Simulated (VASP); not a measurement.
# LiPb (R-3m) in VASP: further runs, part 2 of 2

VASP 6.6.1.

## 4. Single point, PBEsol

This run uses another cell than the first one, of 22.21 Å³/atom.

Input file INCAR:

```
PREC = Accurate ; ENCUT = 520
EDIFF = 1E-6 ; ISMEAR = -1
SIGMA = 0.3 ; LREAL = False
LASPH = True ; NELM = 60
ALGO = Normal ; ISIF = 2
LWAVE = False ; LCHARG = False
GGA = PS ; NBANDS = 16
```

Input file KPOINTS:

```
Automatic mesh
0
Gamma
  8 8 8
```

Input file POSCAR:

```
LiPb
1.0
    2.4935000000      1.4396200000      2.0626700000
   -2.4935000000      1.4396200000      2.0626700000
    0.0000000000     -2.8792500000      2.0626700000
Li Pb
1 1
Direct
    0.5000000000      0.5000000000      0.5000000000
    0.0000000000      0.0000000000      0.0000000000
```

Potentials or basis: VASP PAW PBE potentials, release 64 (Li_sv, Pb_d).

Command:

```console
$ cat potpaw_PBE.64/Li_sv/POTCAR potpaw_PBE.64/Pb_d/POTCAR > POTCAR
$ mpirun -np 1 vasp_std > vasp.out
```

OUTCAR:

```text
PREC = Accurate
   ENCUT = 520
   EDIFF = 1E-6
   ISMEAR = -1
   LREAL = False
   LASPH = True
   NELM = 60
   ISIF = 2
   GGA = PS

 ion  position               nearest neighbor table
   1  0.500  0.500  0.500-   2 3.06   2 3.06   2 3.06   2 3.06   2 3.06   2 3.06   2 3.09   2 3.09

   2  0.000  0.000  0.000-   1 3.06   1 3.06   1 3.06   1 3.06   1 3.06   1 3.06   1 3.09   1 3.09

  LATTYP: Found a trigonal (rhomboedric) cell.
 ALAT       =     3.5418435204
 COS(alpha) =     0.0087344784

  Lattice vectors:

 A1 = (   2.4935000000,   1.4396200000,   2.0626700000)
 A2 = (  -2.4935000000,   1.4396200000,   2.0626700000)
 A3 = (   0.0000000000,  -2.8792500000,   2.0626700000)

Analysis of symmetry for initial positions (statically):
=====================================================================
 Subroutine PRICEL returns:
 Original cell was already a primitive cell.

 Routine SETGRP: Setting up the symmetry group for a
 trigonal (rhombohedral) supercell.

[... 162 lines left out ...]
  free energy    TOTEN  =        -6.65160625 eV

  energy without entropy =       -6.43014369  energy(sigma->0) =       -6.54087497

 E-fermi :   5.3729     XC(G=0):  -9.5555

 val. band max:        5.3274042476   @ k =   0.3750   0.2500   0.1250
 cond. band min:       5.4134491991   @ k =   0.5000   0.2500  -0.0000
 fundamental gap:      0.0860449515
 Fermi energy:         5.3729316463

 k-point     1 :       0.0000    0.0000    0.0000
  band No.  band energies     occupation
      1     -40.6014      2.00000
      2     -11.4196      2.00000
      3     -11.4195      2.00000
      4     -11.1759      2.00000
      5     -11.1759      2.00000
      6     -11.1738      2.00000
[... 433 lines left out ...]
      3     -11.2548      2.00000
      4     -11.2536      2.00000
      5     -11.2103      2.00000
      6     -11.1918      2.00000
[... 8 lines left out ...]
     15      15.6748      0.00000
     16      17.9336      0.00000

 [... further k-points ...]

------------------------ aborting loop because EDIFF is reached ----------------------------------------

  FORCE on cell =-STRESS in cart. coord.  units (eV):
  Direction    XX          YY          ZZ          XY          YZ          ZX
  --------------------------------------------------------------------------------------
  -------------------------------------------------------------------------------------
  Total       -0.1031373     -0.1031373     -0.2079108      0.0000000      0.0000003      0.0000000
  in kB       -3.7195199     -3.7195222     -7.4980526      0.0000000      0.0000121      0.0000000
  external PRESSURE =      -4.9790316 kB  Pullay stress =       0.0000000 kB

 VOLUME and BASIS-vectors are now :
 -----------------------------------------------------------------------------
  energy-cutoff  :      520.00
  volume of cell :       44.43
      direct lattice vectors                 reciprocal lattice vectors
     2.493500000  1.439620000  2.062670000     0.200521356  0.115771023  0.161603029
    -2.493500000  1.439620000  2.062670000    -0.200521356  0.115771023  0.161603029
     0.000000000 -2.879250000  2.062670000     0.000000000 -0.231542047  0.161602467

 POSITION                                       TOTAL-FORCE (eV/Angst)
 -----------------------------------------------------------------------------------
      0.00000     -0.00001      3.09400        -0.000000      0.000000      0.000000
      0.00000      0.00000      0.00000         0.000000     -0.000000     -0.000000
 -----------------------------------------------------------------------------------
    total drift:                               -0.000000     -0.000000      0.000000

  FREE ENERGIE OF THE ION-ELECTRON SYSTEM (eV)
  ---------------------------------------------------
  free  energy   TOTEN  =        -6.6516062532 eV

  energy  without entropy=       -6.4301436925  energy(sigma->0) =       -6.54087497
```

Wall time 38 s (1 thread of Intel Xeon 8259CL, shared host); peak memory 0.19 GiB.

What came out:

```yaml
Free_energy: -6.6516 eV
Band_gap_on_the_k_mesh: zero (an odd number of electrons rules out a gap without spin polarisation)
```

Levels at points of the mesh, in eV from the Fermi level:
```tsv
k point	band 7	band 8	band 9	band 10	band 11	band 12
(0.00, 0.00, 0.00)	-10.48	2.26	2.26	2.35	5.44	6.45
(0.50, 0.00, 0.00)	-8.97	-3.94	4.57	4.62	5.93	7.30
(0.50, 0.50, 0.00)	-7.30	-2.77	-2.70	2.29	6.42	8.40
(0.50, 0.50, 0.50)	-5.76	-0.65	-0.54	-0.54	2.46	2.57
```

Caveat: the cutoff is under 1.25 times the usual one of these potentials, so pressure, stress and relaxed cells hold a basis-set (Pulay) error; so wide a smearing shifts energies and pressures; the PAW data sets were made with another functional, which shifts forces and pressure a little; spin-orbit coupling is left out, which moves the levels of the heavy elements.

## 5. Single point, PBEsol

This run uses another cell than the first one, of 22.88 Å³/atom.

Input file INCAR:

```
PREC     = Accurate       # precision mode
ENCUT    = 520            # plane-wave cutoff, eV
EDIFF    = 1E-7           # SCF threshold, eV
ISMEAR   = -1             # smearing method
SIGMA    = 0.3            # smearing width, eV
LREAL    = F              # projectors in reciprocal space
LASPH    = T              # aspherical terms in the spheres
NELM     = 80             # most SCF steps
ALGO     = Normal         # electronic algorithm
ISIF     = 2              # what is computed and relaxed
LWAVE    = F              # write WAVECAR
LCHARG   = F              # write CHGCAR
GGA      = PS             # functional
NBANDS   = 16             # bands
```

Input file KPOINTS:

```
regular mesh
0
Gamma
  8 8 8
```

Input file POSCAR:

```
LiPb
1.0
    2.5181897245      1.4538745904      2.0830938035
   -2.5181897245      1.4538745904      2.0830938035
    0.0000000000     -2.9077592798      2.0830938035
Li Pb
1 1
Direct
    0.5000000000      0.5000000000      0.5000000000
    0.0000000000      0.0000000000      0.0000000000
```

Potentials or basis: VASP PAW PBE potentials, release 64 (Li_sv, Pb_d).

Command:

```console
$ cat potpaw_PBE.64/Li_sv/POTCAR potpaw_PBE.64/Pb_d/POTCAR > POTCAR
$ mpirun -np 1 vasp_std > vasp.out
```

OUTCAR:

```text
PREC = Accurate
   ENCUT = 520
   EDIFF = 1E-7
   ISMEAR = -1
   LREAL = F
   LASPH = T
   NELM = 80
   ISIF = 2
   GGA = PS

 ion  position               nearest neighbor table
   1  0.500  0.500  0.500-   2 3.09   2 3.09   2 3.09   2 3.09   2 3.09   2 3.09   2 3.12   2 3.12

   2  0.000  0.000  0.000-   1 3.09   1 3.09   1 3.09   1 3.09   1 3.09   1 3.09   1 3.12   1 3.12

  LATTYP: Found a trigonal (rhomboedric) cell.
 ALAT       =     3.5769135588
[... 645 lines left out ...]

------------------------ aborting loop because EDIFF is reached ----------------------------------------

  FORCE on cell =-STRESS in cart. coord.  units (eV):
  Direction    XX          YY          ZZ          XY          YZ          ZX
  --------------------------------------------------------------------------------------
  -------------------------------------------------------------------------------------
  Total       -0.3652022     -0.3652025     -0.4660732     -0.0000000      0.0000008     -0.0000000
  in kB      -12.7869668    -12.7869746    -16.3187998     -0.0000000      0.0000264     -0.0000000
  external PRESSURE =     -13.9642471 kB  Pullay stress =       0.0000000 kB

 VOLUME and BASIS-vectors are now :
 -----------------------------------------------------------------------------
  energy-cutoff  :      520.00
  volume of cell :       45.76
      direct lattice vectors                 reciprocal lattice vectors
     2.518189725  1.453874590  2.083093804     0.198555333  0.114635940  0.160018583
    -2.518189725  1.453874590  2.083093804    -0.198555333  0.114635940  0.160018583
     0.000000000 -2.907759280  2.083093804     0.000000000 -0.229271881  0.160018027

 POSITION                                       TOTAL-FORCE (eV/Angst)
 -----------------------------------------------------------------------------------
      0.00000     -0.00001      3.12464        -0.000000      0.000000      0.000000
      0.00000      0.00000      0.00000         0.000000     -0.000000     -0.000000
 -----------------------------------------------------------------------------------
    total drift:                               -0.000000     -0.000000      0.000000

  FREE ENERGIE OF THE ION-ELECTRON SYSTEM (eV)
  ---------------------------------------------------
  free  energy   TOTEN  =        -6.6445877146 eV

  energy  without entropy=       -6.4173448069  energy(sigma->0) =       -6.53096626
```

stdout:

```text
POSCAR found type information on POSCAR LiPb
 POSCAR found :  2 types and       2 ions
 scaLAPACK will be used
 -----------------------------------------------------------------------------
|                                                                             |
|                                                                             |
|     You enforced a specific xc type in the INCAR file but a different       |
|     I HOPE YOU KNOW WHAT YOU ARE DOING!                                     |
|                                                                             |
 -----------------------------------------------------------------------------

 LDA part: xc-table for (Slater+PW92), standard interpolation
 POSCAR, INCAR and KPOINTS ok, starting setup
 FFT: planning ... GRIDC
 FFT: planning ... GRID_SOFT
 FFT: planning ... GRID
 WAVECAR not read
 entering main loop
```

Run time: 42 s. Hardware: 1 thread of Intel Xeon 8259CL, shared host; peak memory 0.18 GiB.

What came out:

```yaml
Free_energy: -6.6446 eV
Band_gap_on_the_k_mesh: zero (an odd number of electrons rules out a gap without spin polarisation)
```

Caveat: the cutoff is under 1.25 times the usual one of these potentials, so pressure, stress and relaxed cells hold a basis-set (Pulay) error; so wide a smearing shifts energies and pressures; the PAW data sets were made with another functional, which shifts forces and pressure a little; spin-orbit coupling is left out, which moves the levels of the heavy elements.

## 6. Single point, PBEsol

This run uses another cell than the first one, of 23.55 Å³/atom.

Input file INCAR:

```
PREC = Accurate
ENCUT = 520
EDIFF = 1E-6
ISMEAR = -1
SIGMA = 0.3
LREAL = False
LASPH = True
NELM = 60
ALGO = Normal
ISIF = 2
LWAVE = False
LCHARG = True
GGA = PS
LELF = True
LVHAR = True
NBANDS = 16
```

Input file KPOINTS:

```
Automatic mesh
0
Gamma
  8 8 8
```

Input file POSCAR:

```
LiPb
1.0
    2.5424045727      1.4678550114      2.1031247804
   -2.5424045727      1.4678550114      2.1031247804
    0.0000000000     -2.9357202190      2.1031247804
Li Pb
1 1
Direct
    0.5000000000      0.5000000000      0.5000000000
    0.0000000000      0.0000000000      0.0000000000
```

Potentials or basis: VASP PAW PBE potentials, release 64 (Li_sv, Pb_d).

Command:

```console
$ cat potpaw_PBE.64/Li_sv/POTCAR potpaw_PBE.64/Pb_d/POTCAR > POTCAR
$ mpirun -np 1 vasp_std > vasp.out
```

OUTCAR:

```text
PREC = Accurate
   ENCUT = 520
   EDIFF = 1E-6
   ISMEAR = -1
   LREAL = False
   LASPH = True
   NELM = 60
   ISIF = 2
   GGA = PS

 ion  position               nearest neighbor table
   1  0.500  0.500  0.500-   2 3.12   2 3.12   2 3.12   2 3.12   2 3.12   2 3.12   2 3.15   2 3.15

   2  0.000  0.000  0.000-   1 3.12   1 3.12   1 3.12   1 3.12   1 3.12   1 3.12   1 3.15   1 3.15

  LATTYP: Found a trigonal (rhomboedric) cell.
 ALAT       =     3.6113090684
 COS(alpha) =     0.0087344784

  Lattice vectors:

 A1 = (   2.5424045727,   1.4678550114,   2.1031247804)
 A2 = (  -2.5424045727,   1.4678550114,   2.1031247804)
 A3 = (   0.0000000000,  -2.9357202190,   2.1031247804)

Analysis of symmetry for initial positions (statically):
=====================================================================
 Subroutine PRICEL returns:
 Original cell was already a primitive cell.

 Routine SETGRP: Setting up the symmetry group for a
 trigonal (rhombohedral) supercell.

[... 161 lines left out ...]
  free energy    TOTEN  =        -6.63067620 eV

  energy without entropy =       -6.39762326  energy(sigma->0) =       -6.51414973

 E-fermi :   4.8558     XC(G=0):  -9.3116

 val. band max:        4.8305836457   @ k =   0.5000   0.3750   0.3750
 cond. band min:       4.8861393330   @ k =   0.5000   0.2500   0.0000
 fundamental gap:      0.0555556873
 Fermi energy:         4.8558166902

 k-point     1 :       0.0000    0.0000    0.0000
  band No.  band energies     occupation
      1     -41.1467      2.00000
      2     -11.8700      2.00000
      3     -11.8700      2.00000
      4     -11.6689      2.00000
      5     -11.6688      2.00000
      6     -11.6673      2.00000
[... 433 lines left out ...]
      3     -11.7339      2.00000
      4     -11.7330      2.00000
      5     -11.6931      2.00000
      6     -11.6821      2.00000
[... 8 lines left out ...]
     15      14.8185      0.00000
     16      17.0650      0.00000

 [... further k-points ...]

------------------------ aborting loop because EDIFF is reached ----------------------------------------

  FORCE on cell =-STRESS in cart. coord.  units (eV):
  Direction    XX          YY          ZZ          XY          YZ          ZX
  --------------------------------------------------------------------------------------
  -------------------------------------------------------------------------------------
  Total       -0.6014700     -0.6014703     -0.6976819      0.0000000      0.0000011      0.0000000
  in kB      -20.4634767    -20.4634891    -23.7368419      0.0000000      0.0000384      0.0000000
  external PRESSURE =     -21.5546026 kB  Pullay stress =       0.0000000 kB

 VOLUME and BASIS-vectors are now :
 -----------------------------------------------------------------------------
  energy-cutoff  :      520.00
  volume of cell :       47.09
      direct lattice vectors                 reciprocal lattice vectors
     2.542404573  1.467855011  2.103124780     0.196664215  0.113544103  0.158494504
    -2.542404573  1.467855011  2.103124780    -0.196664215  0.113544103  0.158494504
     0.000000000 -2.935720219  2.103124780     0.000000000 -0.227088206  0.158493954

 POSITION                                       TOTAL-FORCE (eV/Angst)
 -----------------------------------------------------------------------------------
      0.00000     -0.00001      3.15469         0.000000     -0.000000     -0.000000
      0.00000      0.00000      0.00000        -0.000000      0.000000      0.000000
 -----------------------------------------------------------------------------------
    total drift:                               -0.000000     -0.000000      0.000000

  FREE ENERGIE OF THE ION-ELECTRON SYSTEM (eV)
  ---------------------------------------------------
  free  energy   TOTEN  =        -6.6306762026 eV

  energy  without entropy=       -6.3976232621  energy(sigma->0) =       -6.51414973
```

OSZICAR:

```text
N       E                     dE             d eps       ncg     rms          rms(c)
DAV:   1     0.132164780078E+03    0.13216E+03   -0.77293E+03  2080   0.113E+03
DAV:   2     0.247178041853E+01   -0.12969E+03   -0.12480E+03  2280   0.304E+02
DAV:   3    -0.646498870036E+01   -0.89368E+01   -0.88346E+01  3880   0.723E+01
DAV:   4    -0.667492069902E+01   -0.20993E+00   -0.20959E+00  2528   0.862E+00
DAV:   5    -0.668225421487E+01   -0.73335E-02   -0.73312E-02  3344   0.164E+00    0.118E+00
DAV:   6    -0.664072991976E+01    0.41524E-01   -0.53760E-02  2712   0.345E+00    0.581E-01
DAV:   7    -0.663145780928E+01    0.92721E-02   -0.19174E-02  2960   0.181E+00    0.170E-01
DAV:   8    -0.663067466774E+01    0.78314E-03   -0.14836E-03  3456   0.492E-01    0.207E-02
DAV:   9    -0.663067688218E+01   -0.22144E-05   -0.85346E-05  2712   0.924E-02    0.127E-02
DAV:  10    -0.663067579986E+01    0.10823E-05   -0.41040E-06  3200   0.215E-02    0.308E-03
DAV:  11    -0.663067620260E+01   -0.40274E-06   -0.36492E-07  1840   0.647E-03
   1 F= -.66306762E+01 E0= -.65141497E+01  d E =-.233053E+00
```

Run time: 41 s. Hardware: 1 thread of Intel Xeon 8259CL, shared host; peak memory 0.19 GiB.

What came out:

```
Free energy            : -6.6307 eV
Band gap on the k mesh : zero (an odd number of electrons rules out a gap without spin polarisation)
```

Caveat: the cutoff is under 1.25 times the usual one of these potentials, so pressure, stress and relaxed cells hold a basis-set (Pulay) error; so wide a smearing shifts energies and pressures; the PAW data sets were made with another functional, which shifts forces and pressure a little; spin-orbit coupling is left out, which moves the levels of the heavy elements.

## 7. Overview

| cell | gap on the mesh (eV) |
| --- | --- |
| a = 3.470 Å, angles 89.5°, 2 atoms | none |
| a = 3.506 Å, angles 89.5°, 2 atoms | none |
| a = 3.542 Å, angles 89.5°, 2 atoms | none |
| a = 3.577 Å, angles 89.5°, 2 atoms | none |
| a = 3.611 Å, angles 89.5°, 2 atoms | none |

Alike in all rows: task single point; level PBEsol; potentials or basis VASP PAW PBE potentials, release 64 (Li_sv, Pb_d); no spin polarisation; k mesh 8 × 8 × 8; cutoff (eV) 520; smearing fermi-dirac 0.3 eV.

Caveats: the cutoff is under 1.25 times the usual one of these potentials, so pressure, stress and relaxed cells hold a basis-set (Pulay) error; so wide a smearing shifts energies and pressures; the PAW data sets were made with another functional, which shifts forces and pressure a little; spin-orbit coupling is left out, which moves the levels of the heavy elements.

Total energies depend on the potentials used, so only differences within one code and one set of settings carry meaning.

The gap in the log of VASP goes by the Fermi energy; the results here count the filled bands.